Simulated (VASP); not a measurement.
# Fe2As (P4/nmm) in VASP: single point with PBEsol

Aim: the single point of Fe2As with PBEsol.

Everything below comes from runs of VASP 6.6.1. Logs are shortened: lines on timing, memory, paths and dates and some standing lists are left out, and cuts for length are marked.

### 1 The cell of the first run

It takes space group P4/nmm (No. 129, tetragonal). Conventional cell: a = 3.507 Å, b = 3.507 Å, c = 5.796 Å, α = 90.00°, β = 90.00°, γ = 90.00°. Fe (site symmetry -4m2) has 4 As at 2.36 Å and 8 Fe at 2.48 to 2.59 Å within 3.1 Å. Within 3.0 Å of Fe (site symmetry 4mm) lie 5 As at 2.31 to 2.50 Å and 4 Fe at 2.59 Å. Within 3.0 Å of As (site symmetry 4mm) lie 9 Fe at 2.31 to 2.50 Å.

### 2 Single point, PBEsol, collinear spin, ferromagnetic start (11.88 Å³/atom)

File INCAR:

```
ALGO = Normal ; EDIFF = 1E-6
ENCUT = 520 ; GGA = PS
ISIF = 2 ; ISMEAR = 0
ISPIN = 2 ; LASPH = T
LCHARG = F ; LMAXMIX = 4
LORBIT = 11 ; LREAL = F
LWAVE = F ; MAGMOM = 1.13 1.13 2.37 2.37 0 0
NBANDS = 34 ; NELM = 150
PREC = Accurate ; SIGMA = 0.1
```

File KPOINTS:

```
k-points
0
Gamma
  10 10 6
```

File POSCAR:

```
Fe2As
1.0
    3.5067406678      0.0000000000      0.0000000000
    0.0000000000      3.5067406678      0.0000000000
    0.0000000000      0.0000000000      5.7963499893
Fe As
4 2
Direct
    0.0000000000      0.0000000000      0.0000000000
    0.5000000000      0.5000000000      0.0000000000
    0.0000000000      0.5000000000      0.3298247554
    0.5000000000      0.0000000000      0.6701752446
    0.0000000000      0.5000000000      0.7277491626
    0.5000000000      0.0000000000      0.2722508374
```

Potentials or basis: VASP PAW PBE potentials, release 64 (Fe, As).

Run with:

```bash
$ cat potpaw_PBE.64/Fe/POTCAR potpaw_PBE.64/As/POTCAR > POTCAR
$ mpirun -np 1 vasp_std > vasp.out
```

OUTCAR:

```text
EDIFF = 1E-6
   ENCUT = 520
   GGA = PS
   ISIF = 2
   ISMEAR = 0
   ISPIN = 2
   LASPH = T
   LORBIT = 11
   LREAL = F
   NELM = 150
   PREC = Accurate

 ion  position               nearest neighbor table
   1  0.000  0.000  0.000-   5 2.36   6 2.36   5 2.36   6 2.36   2 2.48   2 2.48   2 2.48   2 2.48
                             3 2.59   4 2.59   3 2.59   4 2.59
   2  0.500  0.500  0.000-   5 2.36   6 2.36   6 2.36   5 2.36   1 2.48   1 2.48   1 2.48   1 2.48
                             3 2.59   3 2.59   4 2.59   4 2.59
   3  0.000  0.500  0.330-   5 2.31   6 2.50   6 2.50   6 2.50   6 2.50   1 2.59   2 2.59   2 2.59
                             1 2.59
   4  0.500  0.000  0.670-   6 2.31   5 2.50   5 2.50   5 2.50   5 2.50   1 2.59   1 2.59   2 2.59
                             2 2.59
   5  0.000  0.500  0.728-   3 2.31   2 2.36   1 2.36   1 2.36   2 2.36   4 2.50   4 2.50   4 2.50
                             4 2.50
   6  0.500  0.000  0.272-   4 2.31   2 2.36   1 2.36   2 2.36   1 2.36   3 2.50   3 2.50   3 2.50
                             3 2.50

  LATTYP: Found a simple tetragonal cell.
 ALAT       =     3.5067406678
 C/A-ratio  =     1.6529166364

  Lattice vectors:

 A1 = (   3.5067406678,   0.0000000000,   0.0000000000)
 A2 = (   0.0000000000,   3.5067406678,   0.0000000000)
 A3 = (   0.0000000000,   0.0000000000,   5.7963499893)

Analysis of symmetry for initial positions (statically):
=====================================================================
 Subroutine PRICEL returns:
 Original cell was already a primitive cell.

 Routine SETGRP: Setting up the symmetry group for a
 simple tetragonal supercell.

 Subroutine GETGRP returns: Found 16 space group operations
 (whereof  8 operations were pure point group operations)
 out of a pool of 16 trial point group operations.

The static configuration has the point symmetry D_2d.
 The point group associated with its full space group is D_4h.

Analysis of symmetry for dynamics (positions and initial velocities):
=====================================================================
 Subroutine PRICEL returns:
 Original cell was already a primitive cell.

 Routine SETGRP: Setting up the symmetry group for a
 simple tetragonal supercell.

 Subroutine GETGRP returns: Found 16 space group operations
 (whereof  8 operations were pure point group operations)
 out of a pool of 16 trial point group operations.

The dynamic configuration has the point symmetry D_2d.
 The point group associated with its full space group is D_4h.

Analysis of structural, dynamic, and magnetic symmetry:
=====================================================================
 Subroutine PRICEL returns:
[... 158 lines left out ...]

 Free energy of the ion-electron system (eV)
  ---------------------------------------------------
  ext. energy  EPLUGINS =         0.00000000
  ---------------------------------------------------
  free energy    TOTEN  =       -46.66245784 eV

  energy without entropy =      -46.63600274  energy(sigma->0) =      -46.64923029

 E-fermi :   7.8620     XC(G=0): -12.9505

 val. band max:        7.8611988431   @ k =   0.3000   0.1000   0.1667
 cond. band min:       7.8658031259   @ k =   0.1000   0.0000   0.0000
 fundamental gap:      0.0046042827
 Fermi energy:         7.8619784150

 spin component 1

 k-point     1 :       0.0000    0.0000    0.0000
  band No.  band energies     occupation
      1      -6.5846      1.00000
      2      -4.6253      1.00000
      3       0.2861      1.00000
      4       2.6511      1.00000
      5       3.0632      1.00000
      6       3.0632      1.00000
[... 853 lines left out ...]
     32      15.8243      0.00000
     33      15.8675      0.00000

 [... further k-points ...]

 spin component 2

 k-point     1 :       0.0000    0.0000    0.0000
  band No.  band energies     occupation
      1      -6.5646      1.00000
      2      -4.6076      1.00000
      3       0.4429      1.00000
      4       3.3858      1.00000
      5       3.7455      1.00000
      6       3.7455      1.00000
[... 853 lines left out ...]
     32      16.1351      0.00000
     33      16.2961      0.00000

 [... further k-points ...]

 [bands above 33 left out]

------------------------ aborting loop because EDIFF is reached ----------------------------------------

  FORCE on cell =-STRESS in cart. coord.  units (eV):
  Direction    XX          YY          ZZ          XY          YZ          ZX
  --------------------------------------------------------------------------------------
  -------------------------------------------------------------------------------------
  Total        2.1508980      2.1508980      2.3425487      0.0000000      0.0000000      0.0000000
  in kB       48.3468843     48.3468843     52.6547212      0.0000000      0.0000000      0.0000000
  external PRESSURE =      49.7828299 kB  Pullay stress =       0.0000000 kB

 VOLUME and BASIS-vectors are now :
 -----------------------------------------------------------------------------
  energy-cutoff  :      520.00
  volume of cell :       71.28
      direct lattice vectors                 reciprocal lattice vectors
     3.506740668  0.000000000  0.000000000     0.285165085  0.000000000  0.000000000
     0.000000000  3.506740668  0.000000000     0.000000000  0.285165085  0.000000000
     0.000000000  0.000000000  5.796349989     0.000000000  0.000000000  0.172522364

 POSITION                                       TOTAL-FORCE (eV/Angst)
 -----------------------------------------------------------------------------------
      0.00000      0.00000      0.00000        -0.000000     -0.000000      0.000000
      1.75337      1.75337      0.00000         0.000000      0.000000      0.000000
      0.00000      1.75337      1.91178        -0.000000      0.000000      0.001657
      1.75337      0.00000      3.88457        -0.000000      0.000000     -0.001657
      0.00000      1.75337      4.21829        -0.000000      0.000000     -0.021778
      1.75337      0.00000      1.57806        -0.000000     -0.000000      0.021778
 -----------------------------------------------------------------------------------
    total drift:                                0.000000      0.000000      0.000000

  FREE ENERGIE OF THE ION-ELECTRON SYSTEM (eV)
  ---------------------------------------------------
  free  energy   TOTEN  =       -46.6624578363 eV

  energy  without entropy=      -46.6360027361  energy(sigma->0) =      -46.64923029

 total charge

# of ion       s       p       d       tot
------------------------------------------
    1        0.455   0.646   6.530   7.632
    2        0.455   0.646   6.530   7.632
    3        0.394   0.470   6.442   7.307
    4        0.394   0.470   6.442   7.307
    5        1.180   1.611   0.146   2.937
    6        1.180   1.611   0.146   2.937
--------------------------------------------------
tot          4.059   5.456  26.236  35.751

 magnetization (x)

# of ion       s       p       d       tot
------------------------------------------
    1       -0.002  -0.003   1.231   1.226
    2       -0.002  -0.003   1.231   1.226
    3        0.012   0.002   1.870   1.883
    4        0.012   0.002   1.870   1.883
    5        0.002  -0.066  -0.001  -0.065
    6        0.002  -0.066  -0.001  -0.065
--------------------------------------------------
tot          0.025  -0.134   6.198   6.089
```

stdout:

```text
POSCAR found type information on POSCAR FeAs
 POSCAR found :  2 types and       6 ions
 scaLAPACK will be used
 -----------------------------------------------------------------------------
|                                                                             |
|                                                                             |
|     You enforced a specific xc type in the INCAR file but a different       |
|     I HOPE YOU KNOW WHAT YOU ARE DOING!                                     |
|                                                                             |
 -----------------------------------------------------------------------------

 LDA part: xc-table for (Slater+PW92), standard interpolation
 POSCAR, INCAR and KPOINTS ok, starting setup
 FFT: planning ... GRIDC
 FFT: planning ... GRID_SOFT
 FFT: planning ... GRID
 WAVECAR not read
 entering main loop
```

Wall time 11 min (1 thread of AMD EPYC 7R13, shared host); peak memory 0.39 GiB.

What came out:

| Item | Value |
| --- | --- |
| Free energy | -46.6625 eV |
| Pressure | 5.0 GPa |
| Largest force | 0.022 eV/Å |
| Net moment | 6.08 μB per cell |
| Site moments | Fe +1.23, +1.88 (each value once); As -0.07 μB |
| Valence electrons inside the program's atomic spheres | Fe 7.63, 7.31 (each value once); As 2.94 |

Forces on the atoms (eV/Å):
```
Fe   0.000  0.000  0.000
Fe   0.000  0.000  0.000
Fe   0.000  0.000  0.002
Fe   0.000  0.000 -0.002
As   0.000  0.000 -0.022
As   0.000  0.000  0.022
```

Caveat: the cell stands under pressure; the PAW data sets were made with another functional, which shifts forces and pressure a little; the run started ferromagnetic, and an antiferromagnetic order may lie lower in energy.
